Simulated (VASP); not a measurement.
# Shielding tensors and field gradients of SO2

What are the shielding tensors of SO2? The cell has space group Aea2. The start is a cell from a database of measured crystal structures.

Program: VASP 6.6.1. Level of theory: LDA; plane waves and PAW (S, O), in the first sound run; inputs show where later runs differ. Results are calculated unless marked as measured.

### Step 1. Starting point

It takes space group Aea2 (No. 41, orthorhombic). The conventional cell has a = 6.070 Å, b = 5.940 Å, c = 6.140 Å, α = 90.00°, β = 90.00°, γ = 90.00°. S has 2 O at 1.43 Å nearest. Nearest to O lie 1 S at 1.43 Å. Farther neighbours and most contacts between anions are not listed.

Structure file:

```cif
data_structure
_symmetry_space_group_name_H-M 'Aea2'
_symmetry_Int_Tables_number 41
_cell_length_a 6.0700
_cell_length_b 5.9400
_cell_length_c 6.1400
_cell_angle_alpha 90.000
_cell_angle_beta 90.000
_cell_angle_gamma 90.000
_cell_volume 221.38
loop_
_atom_site_label
_atom_site_type_symbol
_atom_site_symmetry_multiplicity
_atom_site_Wyckoff_symbol
_atom_site_fract_x
_atom_site_fract_y
_atom_site_fract_z
_atom_site_occupancy
S1 S 4 a 0.50000 0.50000 0.00000 1
O1 O 8 b 0.64000 0.35000 0.11800 1
```

### Step 2. Ground state

The next steps need an insulator, so the gap is checked first.

INCAR reads:

```
SYSTEM = SO2
PREC = Accurate
ENCUT = 520
EDIFF = 1E-07
NELM = 100
ISMEAR = 0
SIGMA = 0.01
LREAL = .FALSE.
ALGO = Normal
GGA = CA
NBANDS = 24
LORBIT = 11
LWAVE = .FALSE.
LCHARG = .FALSE.
KPAR = 2
```

POSCAR reads:

```
SO2
1.0
    6.0700000000      0.0000000000      0.0000000000
    0.0000000000      2.9700000000      3.0700000000
    0.0000000000     -2.9700000000      3.0700000000
S O
2 4
Direct
    0.5000000000      0.5000000000      0.5000000000
    0.0000000000      0.0000000000      0.0000000000
    0.6400000000      0.4680000000      0.7680000000
    0.3600000000      0.7680000000      0.4680000000
    0.8600000000      0.9680000000      0.2680000000
    0.1400000000      0.2680000000      0.9680000000
```

KPOINTS reads:

```
Automatic mesh
0
Gamma
3 5 5
0 0 0
```

Potentials, in the order of the species: S and O (PBE family, release 64).

The run is started by

```bash
$ mpirun -np 2 vasp_std
```

The log of the run:

```text
[banner, memory and clock lines left out]
running    2 mpi-ranks, on    1 nodes
 distrk:  each k-point on    1 cores,    2 groups
 distr:  one band on    1 cores,    1 groups

 POSCAR found type information on POSCAR S O
 POSCAR found :  2 types and       6 ions
|                                                                             |
|               ----> ADVICE to this user running VASP <----                  |
|                                                                             |
|     You enforced a specific xc type in the INCAR file but a different       |
|     [... a line on the potential file left out ...]
|     I HOPE YOU KNOW WHAT YOU ARE DOING!                                     |
|                                                                             |

 LDA part: xc-table for (Slater(with rela. corr.)+CA(PZ))
 , standard interpolation
 POSCAR, INCAR and KPOINTS ok, starting setup
 FFT: planning ... GRIDC
 FFT: planning ... GRID_SOFT
 FFT: planning ... GRID
 WAVECAR not read
 entering main loop
       N       E                     dE             d eps       ncg     rms          rms(c)
DAV:   1     0.235091361328E+03    0.23509E+03   -0.18142E+04   864   0.132E+03
DAV:   2    -0.259676000998E+02   -0.26106E+03   -0.25533E+03  1080   0.294E+02
DAV:   3    -0.427605630777E+02   -0.16793E+02   -0.16708E+02  1128   0.832E+01
DAV:   4    -0.429307109854E+02   -0.17015E+00   -0.16991E+00  1064   0.923E+00
DAV:   5    -0.429338032454E+02   -0.30923E-02   -0.30918E-02  1120   0.117E+00    0.529E+01
DAV:   6    -0.379742288713E+02    0.49596E+01   -0.20758E+01   928   0.328E+01    0.275E+01
DAV:   7    -0.378725775599E+02    0.10165E+00   -0.21778E+00  1040   0.109E+01    0.120E+01
DAV:   8    -0.378278302840E+02    0.44747E-01   -0.11456E-01  1104   0.257E+00    0.979E-01
DAV:   9    -0.378209780060E+02    0.68523E-02   -0.39140E-02  1120   0.141E+00    0.474E-01
DAV:  10    -0.378207257015E+02    0.25230E-03   -0.28388E-03  1056   0.446E-01    0.142E-01
DAV:  11    -0.378206508322E+02    0.74869E-04   -0.17893E-04  1112   0.117E-01    0.239E-02
DAV:  12    -0.378206498468E+02    0.98545E-06   -0.48652E-05  1136   0.410E-02    0.149E-02
DAV:  13    -0.378206487190E+02    0.11278E-05   -0.43563E-06  1096   0.160E-02    0.560E-03
DAV:  14    -0.378206487782E+02   -0.59214E-07   -0.10324E-06  1080   0.637E-03    0.146E-03
DAV:  15    -0.378206487743E+02    0.38390E-08   -0.21564E-08   624   0.118E-03
   1 F= -.37820649E+02 E0= -.37820649E+02  d E =-.223913E-37
```

Run time: 14 s. Hardware: 2 MPI ranks of AMD EPYC 9R45, shared host; peak memory 0.32 GiB; 26 s of CPU time.

The logs omit lines about the potential files and the build; timing stands in the text.

Parts of OUTCAR (step 2):

```text
ion  position               nearest neighbor table
   1  0.500  0.500  0.500-   3 1.43   4 1.43
   2  0.000  0.000  0.000-   5 1.43   6 1.43
   3  0.640  0.468  0.768-   1 1.43
   4  0.360  0.768  0.468-   1 1.43
   5  0.860  0.968  0.268-   2 1.43
   6  0.140  0.268  0.968-   2 1.43

  LATTYP: Found a base centered orthorhombic cell.
 ALAT       =     5.9400000000
 B/A-ratio  =     1.0336700337
 C/A-ratio  =     1.0218855219

 Subroutine GETGRP returns: Found  4 space group operations
 (whereof  2 operations were pure point group operations)

The static configuration has the point symmetry C_2 .
 The point group associated with its full space group is C_2v.

 Found     18 irreducible k-points:

   k-points           NKPTS =     18   k-points in BZ     NKDIM =     18   number of bands    NBANDS=     24

   dimension x,y,z NGX =    48 NGY =   32 NGZ =   32
   dimension x,y,z NGXF=    96 NGYF=   64 NGZF=   64

   ENCUT  =  520.0 eV  38.22 Ry    6.18 a.u.  11.29  7.94  7.94*2*pi/ulx,y,z

   NELECT =      36.0000    total number of electrons

 k-points in reciprocal lattice and weights: Automatic mesh
   0.00000000  0.00000000  0.00000000       0.013
   0.33333333  0.00000000  0.00000000       0.027
   0.00000000  0.20000000  0.00000000       0.053
   0.33333333  0.20000000  0.00000000       0.107
   0.00000000  0.40000000 -0.00000000       0.053
   0.33333333  0.40000000 -0.00000000       0.107
   0.00000000  0.20000000  0.20000000       0.027
   0.33333333  0.20000000  0.20000000       0.053
   0.00000000  0.40000000  0.20000000       0.053
[...]
0.00000000 -0.40000000  0.40000000       0.027
   0.33333333 -0.40000000  0.40000000       0.053

 average (electrostatic) potential at core
       1 -94.0142       2 -94.0142       3 -75.6706       4 -75.6706       5 -75.6706
       6 -75.6706

 E-fermi :  -1.4670

 k-point     1 :       0.0000    0.0000    0.0000
  band No.  band energies     occupation
    ...
     14      -3.3421      2.00000
     15      -3.0735      2.00000
     16      -2.8345      2.00000
     17      -2.7065      2.00000
     18      -2.1321      2.00000
     19       1.2028      0.00000
     20       1.5855      0.00000
     21       5.3054      0.00000
     22       6.6484      0.00000
     23       7.3260      0.00000
    ...

 k-point     2 :       0.3333    0.0000    0.0000
  band No.  band energies     occupation
    ...
     14      -3.5255      2.00000
     15      -3.3014      2.00000
     16      -3.0999      2.00000
     17      -2.3765      2.00000
     18      -2.1494      2.00000
     19       1.2732      0.00000
     20       1.4719      0.00000
     21       5.8725      0.00000
     22       6.6351      0.00000
     23       7.1642      0.00000
    ...

 k-point     3 :       0.0000    0.2000    0.0000
  band No.  band energies     occupation
    ...
     14      -3.3848      2.00000
     15      -3.0712      2.00000
     16      -2.9397      2.00000
     17      -2.4418      2.00000
     18      -2.0808      2.00000
     19       1.3424      0.00000
     20       1.6154      0.00000
     21       5.4097      0.00000
     22       6.6829      0.00000
     23       7.0060      0.00000
    ...

  Total        0.1761313      0.3078229      0.9631153      0.0000000      0.0000000      0.0000000
  in kB        2.5493740      4.4555160     13.9404044      0.0000000      0.0000000      0.0000000
  external PRESSURE =       6.9817648 kB  Pullay stress =       0.0000000 kB

  energy-cutoff  :      520.00
  volume of cell :      110.69
      direct lattice vectors                 reciprocal lattice vectors
     6.070000000  0.000000000  0.000000000     0.164744646  0.000000000  0.000000000
     0.000000000  2.970000000  3.070000000     0.000000000  0.168350168  0.162866450
     0.000000000 -2.970000000  3.070000000     0.000000000 -0.168350168  0.162866450

 POSITION                                       TOTAL-FORCE (eV/Angst)
 -----------------------------------------------------------------------------------
      3.03500      0.00000      3.07000         0.000000      0.000000     -1.373432
      0.00000      0.00000      0.00000         0.000000      0.000000     -1.373432
      3.88480     -0.89100      3.79452         0.434061     -0.459761      0.686716
      2.18520      0.89100      3.79452        -0.434061      0.459761      0.686716
      5.22020      2.07900      3.79452        -0.434061     -0.459761      0.686716
      0.84980     -2.07900      3.79452         0.434061      0.459761      0.686716
 -----------------------------------------------------------------------------------
    total drift:                                0.000000      0.000001      0.000425

  FREE ENERGIE OF THE ION-ELECTRON SYSTEM (eV)
  ---------------------------------------------------
  free  energy   TOTEN  =       -37.8206487743 eV

  energy  without entropy=      -37.8206487743  energy(sigma->0) =      -37.82064877

 total charge
# of ion       s       p       d       tot
------------------------------------------
    1        1.376   2.207   0.000   3.583
    2        1.376   2.207   0.000   3.583
    3        1.597   3.488   0.000   5.085
    4        1.597   3.488   0.000   5.085
    5        1.597   3.488   0.000   5.085
    6        1.597   3.488   0.000   5.085
--------------------------------------------------
tot          9.138  18.367   0.000  27.505

[... 3 further parts left out ...]
```

The gap is read on the k-mesh alone, so it is an upper bound where the band edges lie off the mesh. The PAW data sets were made with PBE, though LDA sets exist; this is a small mismatch.

A gap read on the k-mesh alone can miss the band edges.

Numbers from this step:

```yaml
free_energy_toten: -37.82 eV
fermi_energy: -1.467 eV
pressure: 0.6982 GPa
gap_on_the_k_mesh: 2.758 eV
least_direct_gap_on_the_k_mesh: 3.327 eV
```

The cell has a gap of 2.76 eV on this mesh. Forces of up to 1.4 eV/Å remain in these settings, with PBE data sets under LDA.

[end of part 1 of 3]

[Lines on the potential files, build, host, timing and source positions are cut from VASP's logs without a mark.]

[Logs are printed without paths, hosts, clocks, repeated set-up lines and the standing remarks that a program may print on its own settings, such as how far it seeks lower states.]

[Hosts, paths, dates, database ids (printed as entryN), source tags and the programs' standing remarks are cut or masked in the printed files.]
